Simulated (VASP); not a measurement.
# CdAu (Pm-3m) in VASP: notebook

The runs below take CdAu through single point, relaxation of cell and atoms, with PBE.

Program: VASP 6.6.1. These are calculated values, not measurements. Logs are shortened: lines on timing, memory, paths and dates and some standing lists are left out, and cuts for length are marked.

## (1) The structure

Symmetry: Pm-3m, No. 221, cubic system. The conventional cell has a = 3.320 Å, b = 3.320 Å, c = 3.320 Å, α = 90.00°, β = 90.00°, γ = 90.00°. Cd (site symmetry m-3m) is surrounded by 8 Au at 2.88 Å. Au (site symmetry m-3m) has 8 Cd at 2.88 Å as nearest neighbours.

## (2) Single point, PBE

INCAR

```
SYSTEM = CdAu
PREC     = Accurate       ! precision mode
ENCUT    = 520            ! plane-wave cutoff, eV
EDIFF    = 1E-7           ! SCF threshold, eV
ISMEAR   = 0              ! smearing method
SIGMA    = 0.1            ! smearing width, eV
LREAL    = .FALSE.        ! projectors in reciprocal space
LASPH    = .TRUE.         ! aspherical terms in the spheres
NELM     = 100            ! most SCF steps
ALGO     = Fast           ! electronic algorithm
ISIF     = 2              ! what is computed and relaxed
LWAVE    = .FALSE.        ! write WAVECAR
LCHARG   = .FALSE.        ! write CHGCAR
GGA      = PE             ! functional
NBANDS   = 18             ! bands
```

KPOINTS

```
Automatic mesh
0
G
  6 6 6
  0 0 0
```

POSCAR

```
CdAu
1.0
    3.3200000000      0.0000000000      0.0000000000
    0.0000000000      3.3200000000      0.0000000000
    0.0000000000      0.0000000000      3.3200000000
Cd Au
1 1
Direct
    0.5000000000      0.5000000000      0.5000000000
    0.0000000000      0.0000000000      0.0000000000
```

Potentials or basis: VASP PAW PBE potentials, release 64 (Cd, Au).

The run is started by

```
> cat potpaw_PBE.64/Cd/POTCAR potpaw_PBE.64/Au/POTCAR > POTCAR
> mpirun -np 1 vasp_std > vasp.out
```

OUTCAR:

```text
SYSTEM = CdAu
   PREC = Accurate
   ENCUT = 520
   EDIFF = 1E-7
   ISMEAR = 0
   LREAL = .FALSE.
   LASPH = .TRUE.
   NELM = 100
   ISIF = 2
   GGA = PE

 ion  position               nearest neighbor table
   1  0.500  0.500  0.500-   2 2.88   2 2.88   2 2.88   2 2.88   2 2.88   2 2.88   2 2.88   2 2.88

   2  0.000  0.000  0.000-   1 2.88   1 2.88   1 2.88   1 2.88   1 2.88   1 2.88   1 2.88   1 2.88

  LATTYP: Found a simple cubic cell.
 ALAT       =     3.3200000000

  Lattice vectors:

 A1 = (   3.3200000000,   0.0000000000,   0.0000000000)
 A2 = (   0.0000000000,   3.3200000000,   0.0000000000)
 A3 = (   0.0000000000,   0.0000000000,   3.3200000000)

Analysis of symmetry for initial positions (statically):
=====================================================================
 Subroutine PRICEL returns:
 Original cell was already a primitive cell.

 Routine SETGRP: Setting up the symmetry group for a
 simple cubic supercell.

 Subroutine GETGRP returns: Found 48 space group operations
 (whereof 48 operations were pure point group operations)
 out of a pool of 48 trial point group operations.

The static configuration has the point symmetry O_h .

Analysis of symmetry for dynamics (positions and initial velocities):
=====================================================================
 Subroutine PRICEL returns:
 Original cell was already a primitive cell.

 Routine SETGRP: Setting up the symmetry group for a
 simple cubic supercell.

 Subroutine GETGRP returns: Found 48 space group operations
 (whereof 48 operations were pure point group operations)
 out of a pool of 48 trial point group operations.

The dynamic configuration has the point symmetry O_h .

 Subroutine INISYM returns: Found 48 space group operations
 (whereof 48 operations are pure point group operations),
 and found     1 'primitive' translations

----------------------------------------------------------------------------------------

                                     Primitive cell

  volume of cell :      36.5944

  direct lattice vectors                    reciprocal lattice vectors
     3.320000000  0.000000000  0.000000000     0.301204819  0.000000000  0.000000000
     0.000000000  3.320000000  0.000000000     0.000000000  0.301204819  0.000000000
     0.000000000  0.000000000  3.320000000     0.000000000  0.000000000  0.301204819

  length of vectors
     3.320000000  3.320000000  3.320000000     0.301204819  0.301204819  0.301204819

[... 75 lines left out ...]
   EDIFF  = 0.1E-06   stopping-criterion for ELM
   LREAL  =      F    real-space projection
   EDIFFG = 0.1E-05   stopping-criterion for IOM
   NSW    =      0    number of steps for IOM
   IBRION =     -1    ionic relax: 0-MD 1-quasi-New 2-CG
   NFREE  =      0    steps in history (QN), initial steepest desc. (CG)
   ISIF   =      2    stress and relaxation
   ISYM   =      2    0-nonsym 1-usesym 2-fastsym
   POTIM  = 0.5000    time-step for ionic-motion
   TEBEG  =    0.0;   TEEND  =   0.0 temperature during run
   PSTRESS=    0.0 pullay stress
   NELECT =      23.0000    total number of electrons
   NUPDOWN=      -1.0000    fix difference up-down
   EMIN   =  10.00;   EMAX   =-10.00  energy-range for DOS
   EFERMI =   0.00;   METHOD = LEGACY
   ISMEAR =     0;   SIGMA  =   0.10  broadening in eV -4-tet -1-fermi 0-gaus
   EFERMI_NEDOS =   21; number of points for ismear=-14 and -15
   IALGO  =     68    algorithm
   IMIX   =      4    mixing-type and parameters
     AMIX     =   0.40;   BMIX     =  1.00
     AMIX_MAG =   1.60;   BMIX_MAG =  1.00
  volume/ion in A,a.u.               =      18.30       123.48
  Fermi-wavevector in a.u.,A,eV,Ry     =   1.402316  2.649994 26.755740  1.966491
  Thomas-Fermi vector in A             =   2.525090
   LORBIT       =      0    0 simple, 1 ext, 2 COOP (PROOUT), +10 PAW based schemes
   GGA     = PE    functional components
   LHFCALC =     F    Hartree Fock is set to
   AEXX    =    0.0000 exact exchange contribution
   IVDW    =     0    specifies the selected vdW correction
   LEPSILON=     F    determine dielectric tensor
   LRPA    =     F    only Hartree local field effects (RPA)
 non-spin polarized calculation
 RMM-DIIS sequential band-by-band and
 Gauss-broadening in eV      SIGMA  =   0.10
  energy-cutoff  :      520.00
  volume of cell :       36.59
 maximum number of plane-waves:      1021
 NGX is ok and might be reduce to    28
   NGX = 13   NGY = 13   NGZ = 13

 number of electron      23.0000005 magnetization

 Free energy of the ion-electron system (eV)
  ---------------------------------------------------
  ext. energy  EPLUGINS =         0.00000000
  ---------------------------------------------------
  free energy    TOTEN  =        -4.21425032 eV

  energy without entropy =       -4.20736737  energy(sigma->0) =       -4.21080884

 E-fermi :   6.4794     XC(G=0): -12.1185

 val. band max:        6.4751422277   @ k =   0.3333   0.1667   0.1667
 cond. band min:       6.6074876381   @ k =   0.3333   0.3333   0.0000
 fundamental gap:      0.1323454103
 Fermi energy:         6.4793687760

 k-point     1 :       0.0000    0.0000    0.0000
  band No.  band energies     occupation
      1      -3.3609      2.00000
      2      -3.1322      2.00000
      3      -3.1322      2.00000
      4      -2.3757      2.00000
      5      -2.3757      2.00000
      6      -2.3757      2.00000
[... 397 lines left out ...]
      5      -1.9325      2.00000
      6       0.5856      2.00000
[... 10 lines left out ...]
     17      11.7958      0.00000
     18      11.7958      0.00000

------------------------ aborting loop because EDIFF is reached ----------------------------------------

  FORCE on cell =-STRESS in cart. coord.  units (eV):
  Direction    XX          YY          ZZ          XY          YZ          ZX
  --------------------------------------------------------------------------------------
  -------------------------------------------------------------------------------------
  Total        1.6832768      1.6832768      1.6832768     -0.0000000     -0.0000000      0.0000000
  in kB       73.6973492     73.6973492     73.6973492     -0.0000000     -0.0000000      0.0000000
  external PRESSURE =      73.6973492 kB  Pullay stress =       0.0000000 kB

 VOLUME and BASIS-vectors are now :
 -----------------------------------------------------------------------------
  energy-cutoff  :      520.00
  volume of cell :       36.59
      direct lattice vectors                 reciprocal lattice vectors
     3.320000000  0.000000000  0.000000000     0.301204819  0.000000000  0.000000000
     0.000000000  3.320000000  0.000000000     0.000000000  0.301204819  0.000000000
     0.000000000  0.000000000  3.320000000     0.000000000  0.000000000  0.301204819

 POSITION                                       TOTAL-FORCE (eV/Angst)
 -----------------------------------------------------------------------------------
      1.66000      1.66000      1.66000         0.000000      0.000000      0.000000
      0.00000      0.00000      0.00000         0.000000      0.000000      0.000000
 -----------------------------------------------------------------------------------
    total drift:                                0.000000      0.000000      0.000000

  FREE ENERGIE OF THE ION-ELECTRON SYSTEM (eV)
  ---------------------------------------------------
  free  energy   TOTEN  =        -4.2142503172 eV

  energy  without entropy=       -4.2073673664  energy(sigma->0) =       -4.21080884
```

Run time: 12 s. Hardware: 1 thread of AMD EPYC 7R13 (Zen 3), shared host; peak memory 0.13 GiB.

What came out:

```
Free energy            : -4.2143 eV
Pressure               : 7.4 GPa
Band gap on the k mesh : none (metal or under the smearing width)
```

Levels at points of the mesh, in eV from the Fermi level:
| k point | band 8 | band 9 | band 10 | band 11 | band 12 | band 13 | band 14 | band 15 |
| --- | --- | --- | --- | --- | --- | --- | --- | --- |
| (0.00, 0.00, 0.00) | -5.10 | -3.77 | -3.77 | -3.77 | 4.77 | 4.77 | 4.77 | 8.20 |
| (0.50, 0.00, 0.00) | -4.95 | -4.75 | -4.75 | -4.00 | -2.74 | 10.52 | 10.52 | 10.91 |
| (0.50, 0.50, 0.00) | -3.95 | -3.95 | -3.38 | -1.75 | -1.75 | 0.37 | 2.39 | 11.00 |
| (0.50, 0.50, 0.50) | -5.89 | -3.34 | -3.34 | 1.92 | 2.21 | 3.86 | 3.86 | 3.86 |

[end of part 1 of 3]
